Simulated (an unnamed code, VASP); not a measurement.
## Gd (Gadolinium) in two plane-wave programs

Aim: how closely do two programs agree when they are given the same cell, functional and k mesh?

Calculated with the unnamed code; plane waves, with VASP 6.6.1 beside it; single point at PBEsol, single point at PBE and single point at r2SCAN.

### Step 1. The structure

Symmetry: P6_3/mmc, No. 194, hexagonal system. The conventional cell has a = 3.636 Å, b = 3.636 Å, c = 5.783 Å, α = 90.00°, β = 90.00°, γ = 120.00°. Gd has 12 Gd at 3.57 to 3.64 Å nearest.

### Step 2. The unnamed code: single point, PBEsol

The unnamed code runs on its default PAW (the set named soft_2) files.

With cell and atoms fixed, the geometry can't cause a difference; cores, projectors, grids and the points listed under the comparison can.

input.yaml reads:

```yaml
crystal:
  lattice:
    - [3.636, 0.0, 0.0]
    - [-1.818, 3.1488683682, 0.0]
    - [0.0, 0.0, 5.7826]
  atoms:
    - { symbol: Gd, position: [0.6666666667, 0.3333333333, 0.75], spin: 8.4 }
    - { symbol: Gd, position: [0.3333333333, 0.6666666667, 0.25], spin: 8.4 }
hamiltonian:
  xc: pbesol
  pseudopotentials: { kind: paw }
magnetization:
  spin_polarized: true
kpoints:
  mp_grid: { grid: [14, 14, 8] }
scf:
  occupations: { method: methfessel_paxton, width: 0.15 }
  n_extra_bands: 14
output:
  forces: true
  stress: true
  eigenvalues: true
```

Launch:

```bash
dft run input.yaml --threads 2 --pin off --max-ram 4608MiB --backend cpu --events-out ev --progress --plain --runs-dir out
```

Numbers of over 12 decimals in the logs are rounded to 6 here.

What it wrote:

```text
Warning: where an SCF of this run starts from atoms to list the orders of its open shells, Gd (sites 0, 1, from 0) starts with 6.64 μB on its 4f shell and 0.64 μB on its 5d shell, in the place of the 8.40 μB that the deck gives it: its open shells can hold no more by Hund's first rule. To start from spheres of the given moment, type scf.initial_density.shell_occupations: []
scf.n_extra_bands = 14 over 18 filled bands (N_el = 36.0): the run solves 32 bands
Engine: dft, aarch64-unknown-linux-gnu
Pseudopotentials: kind: paw
Pseudopotential: Gd, paw, valence charge 18, recommended cutoff 420 eV (normal), Gd.paw
Functional definition: PBEsol
  exchange = pbesol_x
  correlation = pbesol_c
Crystal: 2 atoms, lattice volume = 66.207 Å³
Basis set: ecut = 420 eV, 1291 PW (Γ), exchange–correlation on 50×50×80 points (8 copies of the dense FFT grid, shifted against one another)
Bands: 32, of which v1, the nominal top of the filled ones, is band 18 counted from 1 (17 counted from 0)
Symmetry: 24 space group operations
Space group: P63/mmc (ITA 194), of the structure as read, at distance tolerance 4.0e-5 Å
Magnetic group: BNS 194.263 (UNI 1493), of the structure as read, at distance tolerance 4.0e-5 Å
k-points: 120 of 1568
Non-local potential: Gd, projectors of the file, l = 0: 3, l = 1: 2, l = 2: 2, l = 3: 3
PAW form: soft (Blöchl's): semilocal exchange-correlation on the pseudo side does not see the compensation charge
PAW frozen core: Gd, regenerated for the run's functional, and the local potential with it (the file was generated under x = pbe(κ = 0.804, μ = 0.219515), c = pbe(β = 0.066725))
PAW one-centre angular grid: Gd, 590 points (default); XC on 64 Gauss nodes
Initial density: superposition of atomic densities (chi_scale 0.1, normalization cell)
Starting moments: Σ|m| = 16.8 μB on 2 of 2 sites
Initial wavefunctions: pseudopotential atomic-orbital guess
Functional: x = pbesol(κ = 0.804, μ = 0.123457), c = pbesol(β = 0.046)
iter 1 solved again at ethr=1.08e-3 eV; its pass at ethr=3.10e-3 eV (dr2=3.88e-1 eV) is discarded
SCF iter   1: F=—  HF=-18455.446049 eV  |F-HF|=—  |Δ(HF+E_count)|=         —  Δρ=2.84e-2 (↑8.58e-3 ↓2.84e-2)  dr2=3.84e-1  dr2_m=1.82e-1  M=14.642 μB ∫|m|=14.642 μB  β_m=0.30  ethr=1.08e-3  ⟨swp⟩=1.0  Hψ=36222  notcnv=0
Mixer restart at iter 1: flushing history
preconditioner: auto → Kerker (q_TF=auto, 2.465 Å⁻¹)  [metal: Δε(μ)=0.001 eV  Ē_g=11.670 eV  σ=0.150 eV  W_gap=0.00  n_scr=22 (ndim 8)  ℏωp=25.8 eV  f_vac=0.000  D(μ)=7.61/eV (n_scr^D=110)]
spin=Collinear: Kerker preconditioning applied to the charge; magnetization (m = ρ↑ − ρ↓) channel mixes plain (no charge-response kernel on spin).
SCF iter   2: F=—  HF=-18455.582992 eV  |F-HF|=—  |Δ(HF+E_count)|=   1.37e-1  Δρ=2.39e-2 (↑7.61e-3 ↓2.39e-2)  dr2=2.79e-1  dr2_m=1.32e-1  M=14.707 μB ∫|m|=14.707 μB  β_m=0.37  ethr=1.07e-3  ⟨swp⟩=1.5  Hψ=8838  notcnv=0
SCF iter   3: F=—  HF=-18455.846298 eV  |F-HF|=—  |Δ(HF+E_count)|=   2.63e-1  Δρ=1.19e-2 (↑2.82e-3 ↓1.19e-2)  dr2=9.91e-2  dr2_m=2.54e-2  M=14.976 μB ∫|m|=14.976 μB  β_m=0.53  ethr=7.75e-4  ⟨swp⟩=2.7  Hψ=15849  notcnv=0  defer=193
SCF iter   4: F=—  HF=-18455.919962 eV  |F-HF|=—  |Δ(HF+E_count)|=   7.37e-2  Δρ=3.20e-3 (↑1.29e-3 ↓3.20e-3)  dr2=4.75e-3  dr2_m=1.88e-3  M=15.174 μB ∫|m|=15.174 μB  β_m=0.77  ethr=2.75e-4  ⟨swp⟩=2.4  Hψ=16536  notcnv=0  defer=189
SCF iter   5: F=—  HF=-18455.927221 eV  |F-HF|=—  |Δ(HF+E_count)|=   7.26e-3  Δρ=9.67e-4 (↑5.09e-4 ↓9.67e-4)  dr2=1.04e-3  dr2_m=2.00e-4  M=15.221 μB ∫|m|=15.221 μB  β_m=0.88  ethr=1.32e-5  ⟨swp⟩=2.0  Hψ=14920  notcnv=0  defer=174
SCF iter   6: F=—  HF=-18455.927771 eV  |F-HF|=—  |Δ(HF+E_count)|=   5.49e-4  Δρ=1.89e-4 (↑1.89e-4 ↓1.74e-4)  dr2=2.46e-5  dr2_m=1.47e-5  M=15.248 μB ∫|m|=15.248 μB  β_m=0.94  ethr=2.90e-6  ⟨swp⟩=2.0  Hψ=12257  notcnv=0  defer=174
SCF iter   7: F=—  HF=-18455.927831 eV  |F-HF|=—  |Δ(HF+E_count)|=   5.99e-5  Δρ=4.88e-5 (↑4.88e-5 ↓4.79e-5)  dr2=5.54e-7  dr2_m=1.26e-6  M=15.260 μB ∫|m|=15.260 μB  β_m=0.97  ethr=6.82e-8  ⟨swp⟩=2.3  Hψ=12539  notcnv=0  defer=174
SCF iter   8: F=—  HF=-18455.907652 eV  |F-HF|=—  |Δ(HF+E_count)|=         —  Δρ=2.97e-3 (↑6.98e-4 ↓2.97e-3)  dr2=4.61e-3  dr2_m=1.58e-3  M=15.346 μB ∫|m|=15.346 μB  β_m=0.97  ethr=1.54e-9  ⟨swp⟩=2.1  Hψ=12371  notcnv=0  defer=174
Mixer restart at iter 8: flushing history
iteration 8: the input's own smearing fills from here on; a Gaussian of 0.15 eV has filled iterations ahead of it
SCF iter   9: F=—  HF=-18455.911779 eV  |F-HF|=—  |Δ(HF+E_count)|=   4.13e-3  S|Δr|=    0.00e0  Δρ=3.83e-3 (↑1.34e-3 ↓3.83e-3)  dr2=1.32e-2  dr2_m=1.17e-3  M=15.291 μB ∫|m|=15.291 μB  β_m=0.55  ethr=1.54e-9  ⟨swp⟩=6.0  Hψ=28809  notcnv=0  defer=174  recentre
SCF iter  10: F=—  HF=-18455.907464 eV  |F-HF|=—  |Δ(HF+E_count)|=   4.32e-3  S|Δr|=    0.00e0  Δρ=1.86e-3 (↑4.70e-4 ↓1.86e-3)  dr2=2.35e-3  dr2_m=4.95e-4  M=15.354 μB ∫|m|=15.354 μB  β_m=0.60  ethr=1.54e-9  ⟨swp⟩=5.7  Hψ=30806  notcnv=0  defer=160
SCF iter  11: F=—  HF=-18455.906931 eV  |F-HF|=—  |Δ(HF+E_count)|=   5.33e-4  S|Δr|=    0.00e0  Δρ=2.07e-4 (↑9.81e-5 ↓2.07e-4)  dr2=4.14e-5  dr2_m=7.54e-6  M=15.351 μB ∫|m|=15.351 μB  β_m=0.80  ethr=1.54e-9  ⟨swp⟩=4.3  Hψ=21088  notcnv=0  defer=160
SCF iter  12: F=—  HF=-18455.906936 eV  |F-HF|=—  |Δ(HF+E_count)|=   4.96e-6  S|Δr|=    0.00e0  Δρ=1.25e-4 (↑1.47e-5 ↓1.25e-4)  dr2=8.01e-6  dr2_m=2.22e-6  M=15.352 μB ∫|m|=15.352 μB  β_m=0.90  ethr=1.54e-9  ⟨swp⟩=3.5  Hψ=16332  notcnv=0  defer=160
SCF iter  13: F=—  HF=-18455.906935 eV  |F-HF|=—  |Δ(HF+E_count)|=   5.77e-7  S|Δr|=    0.00e0  Δρ=2.10e-5 (↑5.58e-6 ↓2.10e-5)  dr2=2.58e-7  dr2_m=6.95e-8  M=15.353 μB ∫|m|=15.353 μB  β_m=0.92  ethr=1.54e-9  ⟨swp⟩=2.0  Hψ=12397  notcnv=0  defer=160
SCF iter  14: F=-18455.906936 eV  HF=-18455.906936 eV  |F-HF|=1.02e-8  |Δ(HF+E_count)|=   1.06e-7  S|Δr|=    0.00e0  Δρ=4.05e-6 (↑2.61e-6 ↓4.05e-6)  dr2=1.62e-8  dr2_m=4.89e-9  M=15.353 μB ∫|m|=15.353 μB  ethr=2.78e-10  ⟨swp⟩=8.3  Hψ=32228  notcnv=0
SCF 1 converged in 14 iterations: F = -18455.906936 eV  dr2 = 1.62e-8
  greatest PAW one-centre occupation: 0.999 electrons in one spin orbital (limit 2), on the Gd atom at site 1 (counted from 0), in its partial waves of l = 0
this state was not tested for a lower state beside it, because cold or Methfessel-Paxton smearing, or corrected tetrahedra, fill the levels in a way that the test cannot read (fill_not_monotonic; see scf.lower_state_search)
SCF converged after 14 iterations
Magnetization: 15.3534 μB (25.6767 up, 10.3233 down)
Absolute magnetization: 15.3534 μB (∫|ρ↑−ρ↓|)
Spin contamination: 0.0140 ħ² per cell (⟨S²⟩ above its minimum at these occupations)
Per-site moments (μB) at R_I (Å): [(7.379539, 1.473869), (7.379539, 1.473869)]
Free energy (F): -18455.906936 eV
Harris-Foulkes:  -18455.906936 eV  (|F-HF|=1.02e-8)
Internal energy: -18455.914976 eV  (E = F + TS)
E sigma→0 (E₀):  -18455.908946 eV
Entropy (-TS):   0.008041 eV (4.020 meV/atom)
Fermi energy:    12.081097 eV
--- Per-component energies (eV) ---
  E_band       = -69.965635
  E_kinetic    = 804.873896
  E_local      = -4245.281328  (includes V_loc(G=0)·N_el)
  E_nonlocal   = 585.058234
  E_hartree    = 1750.190430
  E_xc         = -461.739943
  E_vxc        = -502.812575  (∫ρ·V_xc dr)
  E_paw        = -12694.209317  (= ΣΔE_a)
  E_vpaw       = -212.186806  (= ΣTr[D̂ρ^β])
  E_aug_tail   = 0.000000  (compensation charges beyond the density's cutoff)
  E_ewald      = -4196.129290
  E_core_change = 1.322342  (= ΣΔE_core)
  E_smearing   = 0.008041  (= −TS)
  E_closure    = -0.000000  (closes the sum)
  Σ components = -18455.906936   (vs F -18455.906936, Δ=0.00e0)
--- Forces (eV/Å), atoms counted from 1 ---
  atom   1  Gd     0.00000000     0.00000000     0.00000000
  atom   2  Gd    -0.00000000    -0.00000000     0.00000000
  max |Σ_I F_I| component: 1.73e-18 eV/Å
--- Stress (GPa, compression-positive) ---
       -1.938201       0.000000       0.000000
       -0.000000      -1.938201       0.000000
        0.000000       0.000000      -1.766751
  P = ⅓ Tr σ = -1.8811 GPa (-18.811 kbar)
--- Band table (eV; the first three rows and the last of 240) ---
  k-point 0 ↑: bands = [... 14 lower, 7.3364, 7.3364, 7.3570, 7.3587, 7.3587, 7.3952, 7.3952, 7.4252, ... 10 higher]
  k-point 1 ↑: bands = [... 14 lower, 7.3495, 7.3495, 7.3540, 7.3540, 7.3558, 7.4019, 7.4019, 7.4254, ... 10 higher]
  k-point 2 ↑: bands = [... 14 lower, 7.3334, 7.3514, 7.3742, 7.3742, 7.4107, 7.4107, 7.4260, 7.4298, ... 10 higher]
  k-point 119 ↓: bands = [... 14 lower, 12.4860, 12.4860, 12.4964, 12.4964, 12.5850, 12.5850, 12.6690, 12.6690, ... 10 higher]
```

The job ended after 28 s (2 threads of Arm Neoverse V1, shared host; peak memory 0.62 GiB).

Reading the cycles: dr2 is the Hartree energy of the density residual (eV), the measure of convergence; HF is the Harris–Foulkes estimate of the energy, which meets the free energy F at convergence.

The run ends at a pressure of -1.88 GPa.

### Step 3. VASP: single point, PBEsol

The same cell, functional, mesh and smearing now go to VASP, with its own data sets and cutoff.

Lines of VASP's logs that name or quote its potential files are left out.

INCAR reads:

```
SYSTEM = Gd
PREC = Accurate
ENCUT = 420
EDIFF = 1E-07
NELM = 200
ISMEAR = 1
SIGMA = 0.15
LREAL = .FALSE.
ALGO = Normal
GGA = PS
NBANDS = 35
ISPIN = 2
MAGMOM = 8.4 8.4
LASPH = .TRUE.
LMAXMIX = 6
AMIX = 0.2
BMIX = 1E-04
AMIX_MAG = 0.8
BMIX_MAG = 1E-04
LORBIT = 11
LWAVE = .FALSE.
LCHARG = .FALSE.
KPAR = 4
```

POSCAR reads:

```
Gd
1.0
    3.6360000000      0.0000000000      0.0000000000
   -1.8180000000      3.1488683682      0.0000000000
    0.0000000000      0.0000000000      5.7826000000
Gd
2
Direct
    0.6666666667      0.3333333333      0.7500000000
    0.3333333333      0.6666666667      0.2500000000
```

KPOINTS reads:

```
Automatic mesh
0
Gamma
14 14 8
0 0 0
```

Potentials, in the order of the species: Gd (PBE family, release 64).

Launch:

```bash
mpirun -np 4 vasp_std
```

What it wrote:

```text
[banner, memory and clock lines left out]
running    4 mpi-ranks, on    1 nodes
 distrk:  each k-point on    1 cores,    4 groups
 distr:  one band on    1 cores,    1 groups

 POSCAR found type information on POSCAR Gd
 POSCAR found :  1 types and       2 ions
|                                                                             |
|               ----> ADVICE to this user running VASP <----                  |
|                                                                             |
|     You enforced a specific xc type in the INCAR file but a different       |
|     [... a line on the potential file left out ...]
|     I HOPE YOU KNOW WHAT YOU ARE DOING!                                     |
|                                                                             |

 LDA part: xc-table for (Slater+PW92), standard interpolation
 POSCAR, INCAR and KPOINTS ok, starting setup
 FFT: planning ... GRIDC
 FFT: planning ... GRID_SOFT
 FFT: planning ... GRID
 WAVECAR not read
 entering main loop
       N       E                     dE             d eps       ncg     rms          rms(c)
DAV:   1     0.237297934560E+03    0.23730E+03   -0.10650E+04 24565   0.420E+03
DAV:   2     0.331333978473E+02   -0.20416E+03   -0.17821E+03 23505   0.385E+02
DAV:   3    -0.116610408829E+02   -0.44794E+02   -0.43036E+02 26431   0.136E+02
DAV:   4    -0.190934653985E+02   -0.74324E+01   -0.73496E+01 32246   0.478E+01
DAV:   5    -0.199332488134E+02   -0.83978E+00   -0.83611E+00 32296   0.161E+01    0.524E+01
DAV:   6    -0.234223781709E+02   -0.34891E+01   -0.77809E+00 26702   0.752E+01    0.374E+01
DAV:   7    -0.239773561730E+02   -0.55498E+00   -0.15534E+00 30581   0.160E+01    0.446E+01
DAV:   8    -0.240043858738E+02   -0.27030E-01   -0.21689E-01 32696   0.305E+00    0.591E+01
DAV:   9    -0.240275651273E+02   -0.23179E-01   -0.37440E-02 30037   0.168E+00    0.333E+01
DAV:  10    -0.240216184298E+02    0.59467E-02   -0.81874E-02 25694   0.381E+00    0.358E+00
DAV:  11    -0.240227472327E+02   -0.11288E-02   -0.78174E-03 31370   0.479E-01    0.393E+00
DAV:  12    -0.240228651423E+02   -0.11791E-03   -0.30101E-04 27405   0.143E-01    0.308E+00
DAV:  13    -0.240228705530E+02   -0.54107E-05   -0.23909E-04 26144   0.160E-01    0.192E+00
DAV:  14    -0.240228409132E+02    0.29640E-04   -0.49016E-04 24455   0.234E-01    0.656E-02
DAV:  15    -0.240228508416E+02   -0.99284E-05   -0.80662E-05 30311   0.532E-02    0.165E-01
DAV:  16    -0.240228505210E+02    0.32064E-06   -0.28506E-06 27421   0.104E-02    0.138E-01
DAV:  17    -0.240228505750E+02   -0.53990E-07   -0.41332E-07 22050   0.722E-03
   1 F= -.24022851E+02 E0= -.24025453E+02  d E =0.780627E-02  mag=    15.3552
```

From OUTCAR (step 3):

```text
ion  position               nearest neighbor table
   1  0.667  0.333  0.750-
   2  0.333  0.667  0.250-

  LATTYP: Found a hexagonal cell.
 ALAT       =     3.6360000000
 C/A-ratio  =     1.5903740374

 Subroutine GETGRP returns: Found 24 space group operations
 (whereof 12 operations were pure point group operations)

The static configuration has the point symmetry D_3d.
 The point group associated with its full space group is D_6h.

 Found    120 irreducible k-points:

   k-points           NKPTS =    120   k-points in BZ     NKDIM =    120   number of bands    NBANDS=     35

   dimension x,y,z NGX =    24 NGY =   24 NGZ =   40
   dimension x,y,z NGXF=    48 NGYF=   48 NGZF=   80

   ENCUT  =  420.0 eV  30.87 Ry    5.56 a.u.   6.08  6.08  9.66*2*pi/ulx,y,z

   NELECT =      36.0000    total number of electrons

 k-points in reciprocal lattice and weights: Automatic mesh
   0.00000000  0.00000000  0.00000000       0.001
   0.07142857  0.00000000  0.00000000       0.004
   0.14285714 -0.00000000  0.00000000       0.004
   0.21428571 -0.00000000  0.00000000       0.004
   0.28571429  0.00000000  0.00000000       0.004
   0.35714286 -0.00000000  0.00000000       0.004
   0.42857143 -0.00000000  0.00000000       0.004
   0.50000000  0.00000000  0.00000000       0.002
   0.07142857  0.07142857  0.00000000       0.004
[...]
0.28571429  0.28571429  0.50000000       0.004
   0.35714286  0.28571429  0.50000000       0.004

 average (electrostatic) potential at core
       1 -42.8522       2 -42.8522

 E-fermi :   2.8104

 spin component 1
 k-point     1 :       0.0000    0.0000    0.0000
  band No.  band energies     occupation
    ...
     20      -1.9615      1.00000
     21      -1.9615      1.00000
     22      -1.9315      1.00000
     23      -1.9264      1.00000
     24       0.3192      1.00000
     25       3.8566     -0.00000
     26       4.1170     -0.00000
     27       4.1170     -0.00000
     28       4.2867     -0.00000
     29       4.7445     -0.00000
    ...

 k-point     2 :       0.0714    0.0000    0.0000
  band No.  band energies     occupation
    ...
     20      -1.9651      1.00000
     21      -1.9629      1.00000
     22      -1.9366      1.00000
     23      -1.9310      1.00000
     24       0.4388      1.00000
     25       3.6869     -0.00000
     26       3.8081     -0.00000
     27       4.2368     -0.00000
     28       4.5191     -0.00000
     29       4.6302     -0.00000
    ...

 k-point     3 :       0.1429   -0.0000    0.0000
  band No.  band energies     occupation
    ...
     20      -1.9706      1.00000
     21      -1.9498      1.00000
     22      -1.9395      1.00000
     23      -1.8024      1.00000
     24       0.7647      1.00000
     25       3.2566     -0.00011
     26       3.3623     -0.00000
     27       4.2955     -0.00000
     28       4.5899     -0.00000
     29       4.8542     -0.00000
    ...

 k-point     4 :       0.2143   -0.0000    0.0000
  band No.  band energies     occupation
    ...
     21      -1.9697      1.00000
     22      -1.9421      1.00000
     23      -1.2783      1.00000
     24       1.1738      1.00000
     25       2.7284      0.89493
     26       2.9552     -0.02110
     27       3.9745     -0.00000
     28       4.5455     -0.00000
     29       4.6018     -0.00000
     30       5.1574     -0.00000
    ...

 k-point     5 :       0.2857    0.0000    0.0000
  band No.  band energies     occupation
    ...
     22      -1.9412      1.00000
     23      -0.6426      1.00000
     24       1.4002      1.00000
     25       2.2301      1.00000
     26       2.7413      0.84778
     27       3.8657     -0.00000
     28       4.2774     -0.00000
     29       4.2962     -0.00000
     30       5.9066      0.00000
     31       5.9191      0.00000
    ...

 k-point     6 :       0.3571   -0.0000    0.0000
  band No.  band energies     occupation
    ...
     22      -1.9397      1.00000
     23      -0.0143      1.00000
     24       1.3168      1.00000
     25       1.8350      1.00000
     26       2.6832      1.00133
     27       4.0555     -0.00000
     28       4.0711     -0.00000
     29       4.1149     -0.00000
     30       6.6791      0.00000
     31       6.7757      0.00000
    ...

  Total       -1.0234587     -1.0234587     -0.9410227      0.0000000     -0.0000000      0.0000000
  in kB      -24.7673397    -24.7673397    -22.7724170      0.0000000     -0.0000000      0.0000000
  external PRESSURE =     -24.1023655 kB  Pullay stress =       0.0000000 kB

  energy-cutoff  :      420.00
  volume of cell :       66.21
      direct lattice vectors                 reciprocal lattice vectors
     3.636000000  0.000000000  0.000000000     0.275027503  0.158787203  0.000000000
    -1.818000000  3.148868368  0.000000000     0.000000000  0.317574405  0.000000000
     0.000000000  0.000000000  5.782600000     0.000000000  0.000000000  0.172932591

 POSITION                                       TOTAL-FORCE (eV/Angst)
 -----------------------------------------------------------------------------------
      1.81800      1.04962      4.33695        -0.000000     -0.000000      0.000000
     -0.00000      2.09925      1.44565         0.000000      0.000000      0.000000
 -----------------------------------------------------------------------------------
    total drift:                                0.000000     -0.000000      0.000000

  FREE ENERGIE OF THE ION-ELECTRON SYSTEM (eV)
  ---------------------------------------------------
  free  energy   TOTEN  =       -24.0228505750 eV

  energy  without entropy=      -24.0306568479  energy(sigma->0) =      -24.02545267

 total charge
# of ion       s       p       d       f       tot
--------------------------------------------------
    1        2.072   5.545   0.576   6.974  15.167
    2        2.072   5.545   0.576   6.974  15.167
--------------------------------------------------
tot          4.144  11.090   1.152  13.948  30.334

 magnetization (x)
# of ion       s       p       d       f       tot
--------------------------------------------------
    1        0.005  -0.042   0.229   6.829   7.021
    2        0.005  -0.042   0.229   6.829   7.021
--------------------------------------------------
tot          0.009  -0.084   0.458  13.658  14.041

[... 6 further parts left out ...]
```

Without U or exact exchange, f electrons of an open shell come out too delocalised.

### Step 4. Comparison

Known differences besides the potentials themselves: the unnamed code makes its cores anew for this functional, VASP keeps those of its PBE data sets; site moments are counted in spheres of each program's own size. Total energies have different zeros and are not compared.

Both answers:

```tsv
quantity	unnamed code	VASP	difference
pressure (GPa)	-1.88	-2.41	+0.53
total moment (μB)	15.35	15.36	0.00
moment on Gd1 (μB)	7.38	7.02	+0.36
moment on Gd2 (μB)	7.38	7.02	+0.36
```

### Step 5. Further runs

Further runs change the set-up of one program: the unnamed code's method, potentials or start, or VASP's data sets, cutoff or form of LDA. The table gives the unnamed code less VASP for each quantity, since a change that brings one quantity closer may part another.

```tsv
run	pressure (GPa)	total moment (μB)
as above	0.53	-0.0018
The unnamed code's all-electron LAPW method	0.53	-0.0040
```

The further unnamed-code run took 85 s on 2 threads of Arm Neoverse V1, shared host.

(Continued in part 2 of 2.)

[Lines on the potential files, build, host, timing and source positions are cut from VASP's logs without a mark.]

[Logs are printed without paths, hosts, clocks, repeated set-up lines and the standing remarks that a program may print on its own settings, such as how far it seeks lower states.]

[Hosts, paths, dates, database ids (printed as entryN), source tags and the programs' standing remarks are cut or masked in the printed files.]
